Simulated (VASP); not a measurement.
# LiMg5 (P-62m) in VASP: notebook

Runs on LiMg5. Level: r2SCAN. Tasks: single point.

Program: VASP 6.6.1. These are calculated values, not measurements. Logs are shortened: lines on timing, memory, paths and dates and some standing lists are left out, and cuts for length are marked.

### Step 1. The cell of the first run

Symmetry: P-62m, No. 189, hexagonal system. Conventional cell: a = 5.473 Å, b = 5.473 Å, c = 5.070 Å, α = 90.00°, β = 90.00°, γ = 120.00°. Li (site symmetry -62m) has 12 Mg at 3.11 to 3.16 Å within 4.1 Å. Mg (site symmetry m2m) has 2 Li at 3.11 Å and 10 Mg at 3.11 to 3.18 Å within 4.1 Å. Mg (site symmetry -6) has 9 Mg at 3.13 to 3.16 Å and 3 Li at 3.16 Å within 4.1 Å.

### Step 2. Single point, r2SCAN

POSCAR

```
LiMg5
1.0
    5.4729940000      0.0000000000      0.0000000000
   -2.7364970000      4.7397518388      0.0000000000
    0.0000000000      0.0000000000      5.0699560000
Li Mg
1 5
Direct
    0.0000000000      0.0000000000      0.5000000000
    0.0000000000      0.6714210000      0.0000000000
    0.6714210000      0.0000000000      0.0000000000
    0.3285790000      0.3285790000      0.0000000000
    0.6666666667      0.3333333333      0.5000000000
    0.3333333333      0.6666666667      0.5000000000
```

INCAR.step1

```
PREC = Accurate ; ENCUT = 520
ISMEAR = -1 ; SIGMA = 0.3
LREAL = F ; LASPH = T
NELM = 60 ; NBANDS = 16
GGA = PE ; ALGO = Normal
EDIFF = 1E-4 ; LWAVE = T
LCHARG = F
```

INCAR.step2

```
PREC = Accurate ; ENCUT = 520
EDIFF = 1E-7 ; ISMEAR = -1
SIGMA = 0.3 ; LREAL = F
LASPH = T ; NELM = 60
ALGO = Normal ; ISIF = 2
LWAVE = F ; LCHARG = F
METAGGA = R2SCAN ; LMIXTAU = T
NBANDS = 16 ; ISTART = 1
```

KPOINTS

```
Automatic mesh
0
Gamma
  5 5 5
```

Potentials or basis: VASP PAW PBE potentials, release 64 (Li_sv, Mg).

The run is started by

```console
> cat potpaw_PBE.64/Li_sv/POTCAR potpaw_PBE.64/Mg/POTCAR > POTCAR
> cp INCAR.step1 INCAR
> mpirun -np 1 vasp_std > vasp.out
> cp INCAR.step2 INCAR
> mpirun -np 1 vasp_std > vasp.out
```

OUTCAR:

```text
PREC = Accurate
   ENCUT = 520
   EDIFF = 1E-7
   ISMEAR = -1
   LREAL = F
   LASPH = T
   NELM = 60
   ISIF = 2
   METAGGA = R2SCAN
   ISTART = 1

 ion  position               nearest neighbor table
   1  0.000  0.000  0.500-   3 3.11   3 3.11   4 3.11   2 3.11   2 3.11   4 3.11
   2  0.000  0.671  0.000-   1 3.11   1 3.11   3 3.11   4 3.11   6 3.13   6 3.13   5 3.13   5 3.13
                             3 3.18   4 3.18   4 3.18   3 3.18
   3  0.671  0.000  0.000-   1 3.11   1 3.11   2 3.11   4 3.11   5 3.13   5 3.13   6 3.13   6 3.13
                             4 3.18   2 3.18   4 3.18   2 3.18
   4  0.329  0.329  0.000-   1 3.11   1 3.11   3 3.11   2 3.11   5 3.13   5 3.13   6 3.13   6 3.13
                             3 3.18   2 3.18   2 3.18   3 3.18
   5  0.667  0.333  0.500-   3 3.13   3 3.13   2 3.13   2 3.13   4 3.13   4 3.13   6 3.16   6 3.16
                             6 3.16
   6  0.333  0.667  0.500-   2 3.13   2 3.13   3 3.13   3 3.13   4 3.13   4 3.13   5 3.16   5 3.16
                             5 3.16

  LATTYP: Found a hexagonal cell.
 ALAT       =     5.4729940000
 C/A-ratio  =     0.9263587718

  Lattice vectors:

 A1 = (   5.4729940000,   0.0000000000,   0.0000000000)
 A2 = (  -2.7364970000,   4.7397518388,   0.0000000000)
 A3 = (   0.0000000000,   0.0000000000,   5.0699560000)

Analysis of symmetry for initial positions (statically):
=====================================================================
 Subroutine PRICEL returns:
 Original cell was already a primitive cell.

 Routine SETGRP: Setting up the symmetry group for a
 hexagonal supercell.

 Subroutine GETGRP returns: Found 12 space group operations
 (whereof 12 operations were pure point group operations)
 out of a pool of 24 trial point group operations.

The static configuration has the point symmetry D_3h.

Analysis of symmetry for dynamics (positions and initial velocities):
=====================================================================
 Subroutine PRICEL returns:
 Original cell was already a primitive cell.

 Routine SETGRP: Setting up the symmetry group for a
 hexagonal supercell.

 Subroutine GETGRP returns: Found 12 space group operations
 (whereof 12 operations were pure point group operations)
 out of a pool of 24 trial point group operations.

The dynamic configuration has the point symmetry D_3h.

 Subroutine INISYM returns: Found 12 space group operations
 (whereof 12 operations are pure point group operations),
 and found     1 'primitive' translations
[... 97 lines left out ...]
   IBRION =     -1    ionic relax: 0-MD 1-quasi-New 2-CG
   NFREE  =      0    steps in history (QN), initial steepest desc. (CG)
   ISIF   =      2    stress and relaxation
   ISYM   =      2    0-nonsym 1-usesym 2-fastsym
   POTIM  = 0.5000    time-step for ionic-motion
   TEBEG  =    0.0;   TEEND  =   0.0 temperature during run
   PSTRESS=    0.0 pullay stress
   NELECT =      13.0000    total number of electrons
   NUPDOWN=      -1.0000    fix difference up-down
   EMIN   =  10.00;   EMAX   =-10.00  energy-range for DOS
   EFERMI =   0.00;   METHOD = LEGACY
   ISMEAR =    -1;   SIGMA  =   0.30  broadening in eV -4-tet -1-fermi 0-gaus
   EFERMI_NEDOS =   21; number of points for ismear=-14 and -15
   IALGO  =     38    algorithm
   IMIX   =      4    mixing-type and parameters
     AMIX     =   0.40;   BMIX     =  1.00
     AMIX_MAG =   1.60;   BMIX_MAG =  1.00
  volume/ion in A,a.u.               =      21.92       147.92
  Fermi-wavevector in a.u.,A,eV,Ry     =   0.756939  1.430408  7.795554  0.572957
  Thomas-Fermi vector in A             =   1.855173
   LORBIT       =      0    0 simple, 1 ext, 2 COOP (PROOUT), +10 PAW based schemes
   METAGGA = R2SCAN    functional components
   LHFCALC =     F    Hartree Fock is set to
   AEXX    =    0.0000 exact exchange contribution
   IVDW    =     0    specifies the selected vdW correction
   LEPSILON=     F    determine dielectric tensor
   LRPA    =     F    only Hartree local field effects (RPA)
 non-spin polarized calculation
  energy-cutoff  :      520.00
  volume of cell :      131.52
 maximum number of plane-waves:      3552
 NGX is ok and might be reduce to    42
   NGX = 21   NGY = 21   NGZ = 19

 number of electron      12.9999998 magnetization

 Free energy of the ion-electron system (eV)
  ---------------------------------------------------
  ext. energy  EPLUGINS =         0.00000000
  ---------------------------------------------------
  free energy    TOTEN  =       -23.58885883 eV

  energy without entropy =      -22.96027656  energy(sigma->0) =      -23.27456769

 E-fermi :   2.4241     XC(G=0):  -8.9028

 val. band max:        2.3387782310   @ k =   0.2000   0.2000   0.2000
 cond. band min:       2.4771658082   @ k =   0.2000   0.2000   0.2000
 fundamental gap:      0.1383875772
 Fermi energy:         2.4240861375

 k-point     1 :       0.0000    0.0000    0.0000
  band No.  band energies     occupation
      1     -45.5684      2.00000
      2      -4.6272      2.00000
      3       0.8713      1.98876
      4       1.8200      1.76446
      5       1.8866      1.71425
      6       1.8866      1.71425
[... 262 lines left out ...]
      3      -1.6479      2.00000
      4      -0.7328      1.99995
      5      -0.5410      1.99990
      6      -0.1079      1.99957
[... 8 lines left out ...]
     15       8.8395      0.00000
     16       9.9333      0.00000

------------------------ aborting loop because EDIFF is reached ----------------------------------------

  FORCE on cell =-STRESS in cart. coord.  units (eV):
  Direction    XX          YY          ZZ          XY          YZ          ZX
  --------------------------------------------------------------------------------------
  -------------------------------------------------------------------------------------
  Total       -0.0051997     -0.0051997      0.4354281      0.0000000      0.0000000      0.0000000
  in kB       -0.0633438     -0.0633438      5.3044730      0.0000000      0.0000000      0.0000000
  external PRESSURE =       1.7259285 kB  Pullay stress =       0.0000000 kB

 VOLUME and BASIS-vectors are now :
 -----------------------------------------------------------------------------
  energy-cutoff  :      520.00
  volume of cell :      131.52
      direct lattice vectors                 reciprocal lattice vectors
     5.472994000  0.000000000  0.000000000     0.182715347  0.105490755  0.000000000
    -2.736497000  4.739751839  0.000000000     0.000000000  0.210981510  0.000000000
     0.000000000  0.000000000  5.069956000     0.000000000  0.000000000  0.197240371

 POSITION                                       TOTAL-FORCE (eV/Angst)
 -----------------------------------------------------------------------------------
      0.00000      0.00000      2.53498         0.000000     -0.000000      0.000000
     -1.83734      3.18237      0.00000         0.019332     -0.033484      0.000000
      3.67468      0.00000      0.00000        -0.038664     -0.000000      0.000000
      0.89916      1.55738      0.00000         0.019332      0.033484      0.000000
      2.73650      1.57992      2.53498         0.000000      0.000000      0.000000
     -0.00000      3.15983      2.53498         0.000000      0.000000      0.000000
 -----------------------------------------------------------------------------------
    total drift:                                0.000004      0.000006      0.000000

  FREE ENERGIE OF THE ION-ELECTRON SYSTEM (eV)
  ---------------------------------------------------
  free  energy   TOTEN  =       -23.5888588335 eV

  energy  without entropy=      -22.9602765565  energy(sigma->0) =      -23.27456769
```

OUTCAR.step1:

```text
PREC = Accurate
   ENCUT = 520
   ISMEAR = -1
   LREAL = F
   LASPH = T
[... 514 lines left out ...]
      3.67468      0.00000      0.00000        -0.019768     -0.000000      0.000000
      0.89916      1.55738      0.00000         0.009884      0.017120     -0.000000
      2.73650      1.57992      2.53498        -0.000000      0.000000      0.000000
     -0.00000      3.15983      2.53498        -0.000000     -0.000000      0.000000
 -----------------------------------------------------------------------------------
    total drift:                               -0.000000     -0.000000     -0.000000

  FREE ENERGIE OF THE ION-ELECTRON SYSTEM (eV)
  ---------------------------------------------------
  free  energy   TOTEN  =        -9.9344044595 eV

  energy  without entropy=       -9.2450866490  energy(sigma->0) =       -9.58974555
```

OSZICAR.step1:

```text
N       E                     dE             d eps       ncg     rms          rms(c)
DAV:   1     0.172228526762E+02    0.17223E+02   -0.42004E+03   480   0.605E+02
DAV:   2    -0.682065143421E+01   -0.24044E+02   -0.22690E+02   672   0.103E+02
DAV:   3    -0.100318512700E+02   -0.32112E+01   -0.31677E+01   872   0.196E+01
DAV:   4    -0.100745279976E+02   -0.42677E-01   -0.42656E-01   584   0.366E+00
DAV:   5    -0.100752301273E+02   -0.70213E-03   -0.70208E-03   672   0.395E-01    0.169E+00
DAV:   6    -0.997771906472E+01    0.97511E-01   -0.71263E-02   560   0.875E-01    0.104E+00
DAV:   7    -0.993655897519E+01    0.41160E-01   -0.76874E-02   648   0.933E-01    0.275E-01
DAV:   8    -0.993444257751E+01    0.21164E-02   -0.89125E-03   576   0.481E-01    0.370E-02
DAV:   9    -0.993440445951E+01    0.38118E-04   -0.23289E-04   600   0.811E-02
   1 F= -.99344045E+01 E0= -.95897456E+01  d E =-.689318E+00
```

Run time: 4.9 min. Hardware: 1 thread of AMD EPYC 7R43 (Zen 3), shared host; peak memory 0.24 GiB.

What came out:

- Free energy: -23.5889 eV
- Largest force: 0.039 eV/Å
- Band gap on the k mesh: zero (an odd number of electrons rules out a gap without spin polarisation)

Forces in eV/Å, atoms in the order of the input:
```
Li   0.000  0.000  0.000
Mg   0.019 -0.033  0.000
Mg  -0.039  0.000  0.000
Mg   0.019  0.033  0.000
Mg   0.000  0.000  0.000
Mg   0.000  0.000  0.000
```

Caveat: the cutoff is under 1.25 times the usual one of these potentials, so pressure, stress and relaxed cells hold a basis-set (Pulay) error; so wide a smearing shifts energies and pressures; the PAW data sets were made with another functional, which shifts forces and pressure a little.

### Step 3. Single point, r2SCAN

POSCAR is that of step 2.

INCAR.step1

```
PREC = Accurate
ENCUT = 520
ISMEAR = -1
SIGMA = 0.2
LREAL = F
LASPH = T
NELM = 100
NBANDS = 16
GGA = PE
ALGO = Normal
EDIFF = 1E-4
LWAVE = T
LCHARG = F
```

INCAR.step2

```
PREC = Accurate
ENCUT = 520
EDIFF = 1E-6
ISMEAR = -1
SIGMA = 0.2
LREAL = F
LASPH = T
NELM = 100
ALGO = Normal
ISIF = 2
LWAVE = F
LCHARG = F
METAGGA = R2SCAN
LMIXTAU = T
NBANDS = 16
ISTART = 1
```

KPOINTS

```
regular mesh
0
Gamma
  5 5 5
```

Potentials or basis: VASP PAW PBE potentials, release 64 (Li_sv, Mg).

The run is started by

```console
> cat potpaw_PBE.64/Li_sv/POTCAR potpaw_PBE.64/Mg/POTCAR > POTCAR
> cp INCAR.step1 INCAR
> mpirun -np 1 vasp_std > vasp.out
> cp INCAR.step2 INCAR
> mpirun -np 1 vasp_std > vasp.out
```

OUTCAR:

```text
PREC = Accurate
   ENCUT = 520
   EDIFF = 1E-6
   ISMEAR = -1
   LREAL = F
   LASPH = T
   NELM = 100
   ISIF = 2
   METAGGA = R2SCAN
   ISTART = 1

 ion  position               nearest neighbor table
   1  0.000  0.000  0.500-   3 3.11   3 3.11   4 3.11   2 3.11   2 3.11   4 3.11
   2  0.000  0.671  0.000-   1 3.11   1 3.11   3 3.11   4 3.11   6 3.13   6 3.13   5 3.13   5 3.13
                             3 3.18   4 3.18   4 3.18   3 3.18
   3  0.671  0.000  0.000-   1 3.11   1 3.11   2 3.11   4 3.11   5 3.13   5 3.13   6 3.13   6 3.13
                             4 3.18   2 3.18   4 3.18   2 3.18
   4  0.329  0.329  0.000-   1 3.11   1 3.11   3 3.11   2 3.11   5 3.13   5 3.13   6 3.13   6 3.13
                             3 3.18   2 3.18   2 3.18   3 3.18
   5  0.667  0.333  0.500-   3 3.13   3 3.13   2 3.13   2 3.13   4 3.13   4 3.13   6 3.16   6 3.16
                             6 3.16
   6  0.333  0.667  0.500-   2 3.13   2 3.13   3 3.13   3 3.13   4 3.13   4 3.13   5 3.16   5 3.16
                             5 3.16

  LATTYP: Found a hexagonal cell.
 ALAT       =     5.4729940000
 C/A-ratio  =     0.9263587718

  Lattice vectors:

 A1 = (   5.4729940000,   0.0000000000,   0.0000000000)
 A2 = (  -2.7364970000,   4.7397518388,   0.0000000000)
 A3 = (   0.0000000000,   0.0000000000,   5.0699560000)

Analysis of symmetry for initial positions (statically):
=====================================================================
 Subroutine PRICEL returns:
 Original cell was already a primitive cell.

 Routine SETGRP: Setting up the symmetry group for a
 hexagonal supercell.

 Subroutine GETGRP returns: Found 12 space group operations
 (whereof 12 operations were pure point group operations)
 out of a pool of 24 trial point group operations.

The static configuration has the point symmetry D_3h.

Analysis of symmetry for dynamics (positions and initial velocities):
=====================================================================
 Subroutine PRICEL returns:
 Original cell was already a primitive cell.
[... 130 lines left out ...]
   LORBIT       =      0    0 simple, 1 ext, 2 COOP (PROOUT), +10 PAW based schemes
   METAGGA = R2SCAN    functional components
   LHFCALC =     F    Hartree Fock is set to
   AEXX    =    0.0000 exact exchange contribution
   IVDW    =     0    specifies the selected vdW correction
   LEPSILON=     F    determine dielectric tensor
   LRPA    =     F    only Hartree local field effects (RPA)
 non-spin polarized calculation
  energy-cutoff  :      520.00
  volume of cell :      131.52
 maximum number of plane-waves:      3552
 NGX is ok and might be reduce to    42
   NGX = 21   NGY = 21   NGZ = 19

 number of electron      12.9999998 magnetization

 Free energy of the ion-electron system (eV)
  ---------------------------------------------------
  ext. energy  EPLUGINS =         0.00000000
  ---------------------------------------------------
  free energy    TOTEN  =       -23.41709216 eV

  energy without entropy =      -23.14717847  energy(sigma->0) =      -23.28213531

 E-fermi :   2.4312     XC(G=0):  -8.9019

 val. band max:        2.3399094593   @ k =   0.2000   0.2000   0.2000
 cond. band min:       2.4770443075   @ k =   0.2000   0.2000   0.2000
 fundamental gap:      0.1371348482
 Fermi energy:         2.4312126487

 k-point     1 :       0.0000    0.0000    0.0000
  band No.  band energies     occupation
      1     -45.5687      2.00000
      2      -4.6263      2.00000
      3       0.8721      1.99918
      4       1.8190      1.91050
      5       1.8871      1.87644
      6       1.8871      1.87644
[... 262 lines left out ...]
      3      -1.6487      2.00000
      4      -0.7312      2.00000
      5      -0.5410      2.00000
      6      -0.1073      1.99999
[... 8 lines left out ...]
     15       8.8387      0.00000
     16       9.9322      0.00000

------------------------ aborting loop because EDIFF is reached ----------------------------------------

  FORCE on cell =-STRESS in cart. coord.  units (eV):
  Direction    XX          YY          ZZ          XY          YZ          ZX
  --------------------------------------------------------------------------------------
  -------------------------------------------------------------------------------------
  Total       -0.1230367     -0.1230367      0.2877896      0.0000000      0.0000000      0.0000000
  in kB       -1.4988580     -1.4988580      3.5059118      0.0000000      0.0000000      0.0000000
  external PRESSURE =       0.1693986 kB  Pullay stress =       0.0000000 kB

 VOLUME and BASIS-vectors are now :
 -----------------------------------------------------------------------------
  energy-cutoff  :      520.00
  volume of cell :      131.52
      direct lattice vectors                 reciprocal lattice vectors
     5.472994000  0.000000000  0.000000000     0.182715347  0.105490755  0.000000000
    -2.736497000  4.739751839  0.000000000     0.000000000  0.210981510  0.000000000
     0.000000000  0.000000000  5.069956000     0.000000000  0.000000000  0.197240371

 POSITION                                       TOTAL-FORCE (eV/Angst)
 -----------------------------------------------------------------------------------
      0.00000      0.00000      2.53498        -0.000000     -0.000000      0.000000
     -1.83734      3.18237      0.00000         0.022922     -0.039702      0.000000
      3.67468      0.00000      0.00000        -0.045843      0.000000      0.000000
      0.89916      1.55738      0.00000         0.022922      0.039702      0.000000
      2.73650      1.57992      2.53498        -0.000000      0.000000      0.000000
     -0.00000      3.15983      2.53498         0.000000     -0.000000      0.000000
 -----------------------------------------------------------------------------------
    total drift:                                0.000004      0.000006      0.000000

  FREE ENERGIE OF THE ION-ELECTRON SYSTEM (eV)
  ---------------------------------------------------
  free  energy   TOTEN  =       -23.4170921574 eV

  energy  without entropy=      -23.1471784674  energy(sigma->0) =      -23.28213531
```

OUTCAR.step1:

```text
PREC = Accurate
   ENCUT = 520
   ISMEAR = -1
   LREAL = F
   LASPH = T
[... 514 lines left out ...]
      3.67468      0.00000      0.00000        -0.026646      0.000000      0.000000
      0.89916      1.55738      0.00000         0.013323      0.023076     -0.000000
      2.73650      1.57992      2.53498         0.000000      0.000000      0.000000
     -0.00000      3.15983      2.53498         0.000000      0.000000      0.000000
 -----------------------------------------------------------------------------------
    total drift:                               -0.000000     -0.000000     -0.000000

  FREE ENERGIE OF THE ION-ELECTRON SYSTEM (eV)
  ---------------------------------------------------
  free  energy   TOTEN  =        -9.7458856199 eV

  energy  without entropy=       -9.4497421455  energy(sigma->0) =       -9.59781388
```

Wall time 4.5 min (1 thread of AMD EPYC 7R43 (Zen 3), shared host); peak memory 0.24 GiB.

What came out:

```yaml
Free_energy: -23.4171 eV
Largest_force: 0.046 eV/Å
Band_gap_on_the_k_mesh: zero (an odd number of electrons rules out a gap without spin polarisation)
```

Forces in eV/Å, atoms in the order of the input:
```
Li   0.000  0.000  0.000
Mg   0.023 -0.040  0.000
Mg  -0.046  0.000  0.000
Mg   0.023  0.040  0.000
Mg   0.000  0.000  0.000
Mg   0.000  0.000  0.000
```

Caveat: the cutoff is under 1.25 times the usual one of these potentials, so pressure, stress and relaxed cells hold a basis-set (Pulay) error; the PAW data sets were made with another functional, which shifts forces and pressure a little.

The gap in the log of VASP goes by the Fermi energy; the results here count the filled bands.